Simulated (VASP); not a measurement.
# LaS (Fm-3m) in VASP: notebook, part 2 of 2

VASP 6.6.1. The steps go on from the part before.

### Step 3. Single point, PBEsol

This run uses another cell than the first one, of 22.84 Å³/atom.

INCAR

```
ALGO     = Normal         # electronic algorithm
EDIFF    = 1E-6           # SCF threshold, eV
ENCUT    = 500            # plane-wave cutoff, eV
GGA      = PS             # functional
GGA_COMPAT= F            
ISIF     = 2              # what is computed and relaxed
ISMEAR   = 0              # smearing method
LASPH    = T              # aspherical terms in the spheres
LCHARG   = F              # write CHGCAR
LMAXMIX  = 6              # l up to which the mixer works
LREAL    = F              # projectors in reciprocal space
LWAVE    = F              # write WAVECAR
NBANDS   = 16             # bands
NELM     = 200            # most SCF steps
PREC     = Accurate       # precision mode
SIGMA    = 0.1            # smearing width, eV
```

KPOINTS

```
k-points
0
Gamma
  14 14 14
```

POSCAR

```
LaS
1.0
    0.0000000000      2.8372377890      2.8372377890
    2.8372377890      0.0000000000      2.8372377890
    2.8372377890      2.8372377890      0.0000000000
La S
1 1
Direct
    0.0000000000      0.0000000000      0.0000000000
    0.5000000000      0.5000000000      0.5000000000
```

Potentials or basis: VASP PAW PBE potentials, release 64 (La, S).

On the command line:

```console
$ cat potpaw_PBE.64/La/POTCAR potpaw_PBE.64/S/POTCAR > POTCAR
$ mpirun -np 1 vasp_std > vasp.out
```

OUTCAR:

```text
EDIFF = 1E-6
   ENCUT = 500
   GGA = PS
   ISIF = 2
   ISMEAR = 0
   LASPH = T
   LREAL = F
   NELM = 200
   PREC = Accurate

 ion  position               nearest neighbor table
   1  0.000  0.000  0.000-   2 2.84   2 2.84   2 2.84   2 2.84   2 2.84   2 2.84
   2  0.500  0.500  0.500-   1 2.84   1 2.84   1 2.84   1 2.84   1 2.84   1 2.84

  LATTYP: Found a face centered cubic cell.
 ALAT       =     5.6744755780

  Lattice vectors:

 A1 = (   0.0000000000,   2.8372377890,   2.8372377890)
 A2 = (   2.8372377890,   0.0000000000,   2.8372377890)
 A3 = (   2.8372377890,   2.8372377890,   0.0000000000)

Analysis of symmetry for initial positions (statically):
=====================================================================
 Subroutine PRICEL returns:
 Original cell was already a primitive cell.

 Routine SETGRP: Setting up the symmetry group for a
 face centered cubic supercell.

 Subroutine GETGRP returns: Found 48 space group operations
 (whereof 48 operations were pure point group operations)
 out of a pool of 48 trial point group operations.

The static configuration has the point symmetry O_h .

Analysis of symmetry for dynamics (positions and initial velocities):
=====================================================================
 Subroutine PRICEL returns:
 Original cell was already a primitive cell.

 Routine SETGRP: Setting up the symmetry group for a
 face centered cubic supercell.

 Subroutine GETGRP returns: Found 48 space group operations
 (whereof 48 operations were pure point group operations)
 out of a pool of 48 trial point group operations.

The dynamic configuration has the point symmetry O_h .

 Subroutine INISYM returns: Found 48 space group operations
 (whereof 48 operations are pure point group operations),
 and found     1 'primitive' translations

----------------------------------------------------------------------------------------

[... 111 lines left out ...]
     AMIX     =   0.40;   BMIX     =  1.00
     AMIX_MAG =   1.60;   BMIX_MAG =  1.00
  volume/ion in A,a.u.               =      22.84       154.13
  Fermi-wavevector in a.u.,A,eV,Ry     =   1.177566  2.225278 18.866690  1.386663
  Thomas-Fermi vector in A             =   2.313911
   LORBIT       =      0    0 simple, 1 ext, 2 COOP (PROOUT), +10 PAW based schemes
   GGA     = PS    functional components
   LHFCALC =     F    Hartree Fock is set to
   AEXX    =    0.0000 exact exchange contribution
   IVDW    =     0    specifies the selected vdW correction
   LEPSILON=     F    determine dielectric tensor
   LRPA    =     F    only Hartree local field effects (RPA)
 non-spin polarized calculation
 Gauss-broadening in eV      SIGMA  =   0.10
  energy-cutoff  :      500.00
  volume of cell :       45.68
 maximum number of plane-waves:      1211
 NGX is ok and might be reduce to    30
   NGX = 15   NGY = 15   NGZ = 15

 number of electron      17.0000000 magnetization

 Free energy of the ion-electron system (eV)
  ---------------------------------------------------
  ext. energy  EPLUGINS =         0.00000000
  ---------------------------------------------------
  free energy    TOTEN  =       -14.13425471 eV

  energy without entropy =      -14.12885912  energy(sigma->0) =      -14.13155691

 E-fermi :   9.6923     XC(G=0): -10.6622

 val. band max:        9.6915829552   @ k =  -0.4286   0.2857   0.0714
 cond. band min:       9.7220954087   @ k =  -0.2857   0.5000   0.2143
 fundamental gap:      0.0305124536
 Fermi energy:         9.6923467545

 k-point     1 :       0.0000    0.0000    0.0000
  band No.  band energies     occupation
      1     -22.9932      2.00000
      2      -6.4694      2.00000
      3      -6.4694      2.00000
      4      -6.4694      2.00000
      5      -4.2702      2.00000
      6       6.4966      2.00000
[... 433 lines left out ...]
      3      -6.6059      2.00000
      4      -6.5806      2.00000
      5      -3.1801      2.00000
      6       4.6127      2.00000
[... 8 lines left out ...]
     15      12.3261      0.00000
     16      12.5166      0.00000

 [... further k-points ...]

------------------------ aborting loop because EDIFF is reached ----------------------------------------

  FORCE on cell =-STRESS in cart. coord.  units (eV):
  Direction    XX          YY          ZZ          XY          YZ          ZX
  --------------------------------------------------------------------------------------
  -------------------------------------------------------------------------------------
  Total        2.0077159      2.0077159      2.0077159     -0.0000000     -0.0000000      0.0000000
  in kB       70.4199364     70.4199364     70.4199364     -0.0000000     -0.0000000      0.0000000
  external PRESSURE =      70.4199364 kB  Pullay stress =       0.0000000 kB

 VOLUME and BASIS-vectors are now :
 -----------------------------------------------------------------------------
  energy-cutoff  :      500.00
  volume of cell :       45.68
      direct lattice vectors                 reciprocal lattice vectors
     0.000000000  2.837237789  2.837237789    -0.176227739  0.176227739  0.176227739
     2.837237789  0.000000000  2.837237789     0.176227739 -0.176227739  0.176227739
     2.837237789  2.837237789  0.000000000     0.176227739  0.176227739 -0.176227739

 POSITION                                       TOTAL-FORCE (eV/Angst)
 -----------------------------------------------------------------------------------
      0.00000      0.00000      0.00000        -0.000000      0.000000     -0.000000
      2.83724      2.83724      2.83724         0.000000     -0.000000      0.000000
 -----------------------------------------------------------------------------------
    total drift:                               -0.000000      0.000000      0.000000

  FREE ENERGIE OF THE ION-ELECTRON SYSTEM (eV)
  ---------------------------------------------------
  free  energy   TOTEN  =       -14.1342547078 eV

  energy  without entropy=      -14.1288591193  energy(sigma->0) =      -14.13155691
```

Wall time 96 s (1 thread of Intel Xeon 8481C, shared host); peak memory 0.24 GiB.

Results:

```
Free energy            : -14.1343 eV
Pressure               : 7.0 GPa
Band gap on the k mesh : zero (an odd number of electrons rules out a gap without spin polarisation)
```

Caveat: the cell stands under pressure; the PAW data sets were made with another functional, which shifts forces and pressure a little; spin-orbit coupling is left out, which moves the levels of the heavy elements; an odd number of electrons without spin polarisation forces a metal; a magnetic or distorted state may lie lower.

The gap in the log of VASP goes by the Fermi energy; the results here count the filled bands.